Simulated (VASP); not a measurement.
# HfRh3 (Pm-3m) in VASP: further runs, part 3 of 3

VASP 6.6.1. The steps go on from the part before.

## 4. Single point, PBEsol

This run uses another cell than the first one, of 15.25 Å³/atom.

File INCAR:

```
SYSTEM = HfRh3
PREC = Accurate
ENCUT = 520
EDIFF = 1E-7
ISMEAR = 1
SIGMA = 0.1
LREAL = .False.
LASPH = .True.
NELM = 60
ALGO = Normal
ISIF = 2
LWAVE = .False.
LCHARG = .False.
GGA = PS
NBANDS = 36
```

File KPOINTS:

```
Automatic mesh
0
Gamma
  6 6 6
  0 0 0
```

File POSCAR:

```
HfRh3
1.0
    3.9369014171      0.0000000000      0.0000000000
    0.0000000000      3.9369014171      0.0000000000
    0.0000000000      0.0000000000      3.9369014171
Hf Rh
1 3
Direct
    0.0000000000      0.0000000000      0.0000000000
    0.0000000000      0.5000000000      0.5000000000
    0.5000000000      0.0000000000      0.5000000000
    0.5000000000      0.5000000000      0.0000000000
```

Potentials or basis: VASP PAW PBE potentials, release 64 (Hf_pv, Rh_pv).

Started as:

```sh
cat potpaw_PBE.64/Hf_pv/POTCAR potpaw_PBE.64/Rh_pv/POTCAR > POTCAR
mpirun -np 1 vasp_std > vasp.out
```

OUTCAR:

```text
SYSTEM = HfRh3
   PREC = Accurate
   ENCUT = 520
   EDIFF = 1E-7
   ISMEAR = 1
   LREAL = .False.
   LASPH = .True.
   NELM = 60
   ISIF = 2
   GGA = PS

 ion  position               nearest neighbor table
   1  0.000  0.000  0.000-   2 2.78   3 2.78   4 2.78   2 2.78   3 2.78   2 2.78   4 2.78   2 2.78
                             3 2.78   4 2.78   3 2.78   4 2.78
   2  0.000  0.500  0.500-   1 2.78   3 2.78   4 2.78   1 2.78   4 2.78   1 2.78   3 2.78   1 2.78
                             3 2.78   4 2.78   4 2.78   3 2.78
   3  0.500  0.000  0.500-   1 2.78   2 2.78   4 2.78   1 2.78   4 2.78   2 2.78   4 2.78   4 2.78
                             1 2.78   2 2.78   1 2.78   2 2.78
   4  0.500  0.500  0.000-   1 2.78   2 2.78   3 2.78   2 2.78   3 2.78   1 2.78   3 2.78   3 2.78
                             1 2.78   2 2.78   2 2.78   1 2.78

  LATTYP: Found a simple cubic cell.
 ALAT       =     3.9369014171

  Lattice vectors:

 A1 = (   3.9369014171,   0.0000000000,   0.0000000000)
 A2 = (   0.0000000000,   3.9369014171,   0.0000000000)
 A3 = (   0.0000000000,   0.0000000000,   3.9369014171)

Analysis of symmetry for initial positions (statically):
=====================================================================
 Subroutine PRICEL returns:
 Original cell was already a primitive cell.

 Routine SETGRP: Setting up the symmetry group for a
 simple cubic supercell.

 Subroutine GETGRP returns: Found 48 space group operations
 (whereof 48 operations were pure point group operations)
 out of a pool of 48 trial point group operations.

The static configuration has the point symmetry O_h .

Analysis of symmetry for dynamics (positions and initial velocities):
=====================================================================
 Subroutine PRICEL returns:
 Original cell was already a primitive cell.

 Routine SETGRP: Setting up the symmetry group for a
 simple cubic supercell.

 Subroutine GETGRP returns: Found 48 space group operations
 (whereof 48 operations were pure point group operations)
 out of a pool of 48 trial point group operations.

[... 120 lines left out ...]
  volume/ion in A,a.u.               =      15.25       102.94
  Fermi-wavevector in a.u.,A,eV,Ry     =   1.581398  2.988409 34.025717  2.500820
  Thomas-Fermi vector in A             =   2.681480
   LORBIT       =      0    0 simple, 1 ext, 2 COOP (PROOUT), +10 PAW based schemes
   GGA     = PS    functional components
   LHFCALC =     F    Hartree Fock is set to
   AEXX    =    0.0000 exact exchange contribution
   IVDW    =     0    specifies the selected vdW correction
   LEPSILON=     F    determine dielectric tensor
   LRPA    =     F    only Hartree local field effects (RPA)
 non-spin polarized calculation
 Methfessel and Paxton  Order N= 1 SIGMA  =   0.10
  energy-cutoff  :      520.00
  volume of cell :       61.02
 maximum number of plane-waves:      1662
 NGX is ok and might be reduce to    30
   NGX = 15   NGY = 15   NGZ = 15

 number of electron      54.9999966 magnetization

 Free energy of the ion-electron system (eV)
  ---------------------------------------------------
  ext. energy  EPLUGINS =         0.00000000
  ---------------------------------------------------
  free energy    TOTEN  =       -37.86463142 eV

  energy without entropy =      -37.86180240  energy(sigma->0) =      -37.86368841

 E-fermi :   9.2815     XC(G=0): -13.4892

 val. band max:        9.2724862568   @ k =   0.3333   0.0000   0.0000
 cond. band min:       9.2887353790   @ k =   0.5000   0.3333   0.3333
 fundamental gap:      0.0162491222
 Fermi energy:         9.2815347212

 k-point     1 :       0.0000    0.0000    0.0000
  band No.  band energies     occupation
      1     -36.9341      2.00000
      2     -36.9341      2.00000
      3     -36.9341      2.00000
      4     -36.7326      2.00000
      5     -36.7326      2.00000
      6     -36.7326      2.00000
[... 769 lines left out ...]
     35      14.4707      0.00000
     36      14.4707      0.00000

------------------------ aborting loop because EDIFF is reached ----------------------------------------

  FORCE on cell =-STRESS in cart. coord.  units (eV):
  Direction    XX          YY          ZZ          XY          YZ          ZX
  --------------------------------------------------------------------------------------
  -------------------------------------------------------------------------------------
  Total       -3.1527998     -3.1527998     -3.1527998     -0.0000000      0.0000000     -0.0000000
  in kB      -82.7834195    -82.7834195    -82.7834195     -0.0000000      0.0000000     -0.0000000
  external PRESSURE =     -82.7834195 kB  Pullay stress =       0.0000000 kB

 VOLUME and BASIS-vectors are now :
 -----------------------------------------------------------------------------
  energy-cutoff  :      520.00
  volume of cell :       61.02
      direct lattice vectors                 reciprocal lattice vectors
     3.936901417  0.000000000  0.000000000     0.254006868  0.000000000  0.000000000
     0.000000000  3.936901417  0.000000000     0.000000000  0.254006868  0.000000000
     0.000000000  0.000000000  3.936901417     0.000000000  0.000000000  0.254006868

 POSITION                                       TOTAL-FORCE (eV/Angst)
 -----------------------------------------------------------------------------------
      0.00000      0.00000      0.00000         0.000000      0.000000      0.000000
      0.00000      1.96845      1.96845         0.000000      0.000000      0.000000
      1.96845      0.00000      1.96845         0.000000      0.000000      0.000000
      1.96845      1.96845      0.00000         0.000000      0.000000      0.000000
 -----------------------------------------------------------------------------------
    total drift:                                0.000000      0.000000     -0.000000

  FREE ENERGIE OF THE ION-ELECTRON SYSTEM (eV)
  ---------------------------------------------------
  free  energy   TOTEN  =       -37.8646314212 eV

  energy  without entropy=      -37.8618023962  energy(sigma->0) =      -37.86368841
```

OSZICAR:

```text
N       E                     dE             d eps       ncg     rms          rms(c)
DAV:   1     0.606711368268E+03    0.60671E+03   -0.33098E+04  1448   0.168E+03
DAV:   2    -0.177225500416E+02   -0.62443E+03   -0.61020E+03  1512   0.522E+02
DAV:   3    -0.397539471524E+02   -0.22031E+02   -0.21426E+02  1644   0.998E+01
DAV:   4    -0.400669918172E+02   -0.31304E+00   -0.31200E+00  1540   0.111E+01
DAV:   5    -0.400709149794E+02   -0.39232E-02   -0.39230E-02  1552   0.132E+00    0.642E+01
DAV:   6    -0.384639328663E+02    0.16070E+01   -0.88244E+00  1496   0.200E+01    0.262E+01
DAV:   7    -0.384816280223E+02   -0.17695E-01   -0.52632E+00  1560   0.125E+01    0.246E+01
DAV:   8    -0.378704209215E+02    0.61121E+00   -0.22077E+00  1580   0.946E+00    0.425E+00
DAV:   9    -0.378667515246E+02    0.36694E-02   -0.53189E-02  1532   0.166E+00    0.224E+00
DAV:  10    -0.378646547647E+02    0.20968E-02   -0.58990E-03  1460   0.345E-01    0.332E-01
DAV:  11    -0.378647031191E+02   -0.48354E-04   -0.66898E-04  1508   0.141E-01    0.158E-01
DAV:  12    -0.378646333776E+02    0.69741E-04   -0.15761E-04  1584   0.679E-02    0.169E-02
DAV:  13    -0.378646316218E+02    0.17558E-05   -0.12977E-05  1620   0.187E-02    0.186E-02
DAV:  14    -0.378646314548E+02    0.16701E-06   -0.35674E-07  1328   0.351E-03    0.510E-03
DAV:  15    -0.378646314212E+02    0.33525E-07   -0.73071E-08   832   0.183E-03
   1 F= -.37864631E+02 E0= -.37863688E+02  d E =-.282903E-02
```

Run time: 35 s. Hardware: 1 thread of Intel Xeon Platinum 8488C (Sapphire Rapids), shared host; peak memory 0.18 GiB.

Results:

* Free energy: -37.8646 eV
* Pressure: -8.3 GPa
* Band gap on the k mesh: zero (an odd number of electrons rules out a gap without spin polarisation)

Caveat: the cell stands under tension; the PAW data sets were made with another functional, which shifts forces and pressure a little; spin-orbit coupling is left out, which moves the levels of the heavy elements.

## 5. Single point, PBEsol

This run uses another cell than the first one, of 15.55 Å³/atom.

File INCAR:

```
PREC     = Accurate       # precision mode
ENCUT    = 520            # plane-wave cutoff, eV
EDIFF    = 1E-7           # SCF threshold, eV
ISMEAR   = 1              # smearing method
SIGMA    = 0.1            # smearing width, eV
LREAL    = F              # projectors in reciprocal space
LASPH    = T              # aspherical terms in the spheres
NELM     = 100            # most SCF steps
ALGO     = Normal         # electronic algorithm
ISIF     = 2              # what is computed and relaxed
LWAVE    = F              # write WAVECAR
LCHARG   = F              # write CHGCAR
GGA      = PS             # functional
NBANDS   = 36             # bands
```

File KPOINTS:

```
Automatic mesh
0
Gamma
  6 6 6
```

File POSCAR:

```
HfRh3
1.0
    3.9624664283      0.0000000000      0.0000000000
    0.0000000000      3.9624664283      0.0000000000
    0.0000000000      0.0000000000      3.9624664283
Hf Rh
1 3
Direct
    0.0000000000      0.0000000000      0.0000000000
    0.0000000000      0.5000000000      0.5000000000
    0.5000000000      0.0000000000      0.5000000000
    0.5000000000      0.5000000000      0.0000000000
```

Started as:

```sh
cat potpaw_PBE.64/Hf_pv/POTCAR potpaw_PBE.64/Rh_pv/POTCAR > POTCAR
mpirun -np 1 vasp_std > vasp.out
```

Wall time 44 s (1 thread of Intel Xeon Platinum 8488C (Sapphire Rapids), shared host); peak memory 0.18 GiB.

Results (log left out):

```
Free energy            : -37.7889 eV
Pressure               : -12.1 GPa
Band gap on the k mesh : zero (an odd number of electrons rules out a gap without spin polarisation)
```

Levels at points of the mesh, in eV from the Fermi level:
| k point | band 24 | band 25 | band 26 | band 27 | band 28 | band 29 | band 30 | band 31 |
| --- | --- | --- | --- | --- | --- | --- | --- | --- |
| (0.00, 0.00, 0.00) | -0.22 | 0.61 | 1.06 | 1.06 | 1.06 | 3.55 | 3.55 | 3.55 |
| (0.50, 0.00, 0.00) | -1.10 | -1.04 | -1.04 | -0.94 | 0.01 | 1.06 | 1.93 | 1.93 |
| (0.50, 0.50, 0.00) | -1.49 | -1.34 | -1.34 | -1.32 | -0.84 | -0.68 | 2.66 | 2.66 |
| (0.50, 0.50, 0.50) | -1.53 | 0.68 | 0.68 | 0.68 | 0.89 | 1.34 | 1.34 | 1.34 |

Caveat: the cell stands under tension; the PAW data sets were made with another functional, which shifts forces and pressure a little; spin-orbit coupling is left out, which moves the levels of the heavy elements.

## 6. Single point, PBEsol

This run uses another cell than the first one, of 15.85 Å³/atom.

File INCAR:

```
PREC = Accurate ; ENCUT = 520
EDIFF = 1E-6 ; ISMEAR = 1
SIGMA = 0.1 ; LREAL = F
LASPH = T ; NELM = 100
ALGO = Normal ; ISIF = 2
LWAVE = F ; LCHARG = F
GGA = PS ; NBANDS = 36
```

File KPOINTS:

```
regular mesh
0
Gamma
  6 6 6
```

File POSCAR:

```
HfRh3
1.0
    3.9877057485      0.0000000000      0.0000000000
    0.0000000000      3.9877057485      0.0000000000
    0.0000000000      0.0000000000      3.9877057485
Hf Rh
1 3
Direct
    0.0000000000      0.0000000000      0.0000000000
    0.0000000000      0.5000000000      0.5000000000
    0.5000000000      0.0000000000      0.5000000000
    0.5000000000      0.5000000000      0.0000000000
```

Potentials or basis: VASP PAW PBE potentials, release 64 (Hf_pv, Rh_pv).

Started as:

```sh
cat potpaw_PBE.64/Hf_pv/POTCAR potpaw_PBE.64/Rh_pv/POTCAR > POTCAR
mpirun -np 1 vasp_std > vasp.out
```

Run time: 32 s. Hardware: 1 thread of Intel Xeon Platinum 8488C (Sapphire Rapids), shared host; peak memory 0.18 GiB.

The run converged. Its results:

```
Free energy            : -37.6860 eV
Pressure               : -15.5 GPa
Band gap on the k mesh : zero (an odd number of electrons rules out a gap without spin polarisation)
```

Levels at points of the mesh, in eV from the Fermi level:
```tsv
k point	band 25	band 26	band 27	band 28	band 29	band 30
(0.00, 0.00, 0.00)	0.59	1.02	1.02	1.02	3.49	3.49
(0.50, 0.00, 0.00)	-1.01	-1.01	-0.91	0.01	1.02	1.91
(0.50, 0.50, 0.00)	-1.30	-1.30	-1.28	-0.81	-0.66	2.62
(0.50, 0.50, 0.50)	0.65	0.65	0.65	0.91	1.30	1.30
```

Caveat: the cell stands under tension; the PAW data sets were made with another functional, which shifts forces and pressure a little; spin-orbit coupling is left out, which moves the levels of the heavy elements.

## 7. Overview

| cell | gap on the mesh (eV) | pressure (GPa) |
| --- | --- | --- |
| a = 3.885 Å, 4 atoms | none | 0.9 |
| a = 3.911 Å, 4 atoms | none | -3.9 |
| a = 3.937 Å, 4 atoms | none | -8.3 |
| a = 3.962 Å, 4 atoms | none | -12.1 |
| a = 3.988 Å, 4 atoms | none | -15.5 |

Alike in all rows: task single point; level PBEsol; potentials or basis VASP PAW PBE potentials, release 64 (Hf_pv, Rh_pv); no spin polarisation; k mesh 6 × 6 × 6; cutoff (eV) 520; smearing methfessel-paxton 0.1 eV.

Caveats: the PAW data sets were made with another functional, which shifts forces and pressure a little; spin-orbit coupling is left out, which moves the levels of the heavy elements; the cell stands under tension (at least some runs).

Total energies depend on the potentials used, so only differences within one code and one set of settings carry meaning.

The gap in the log of VASP goes by the Fermi energy; the results here count the filled bands.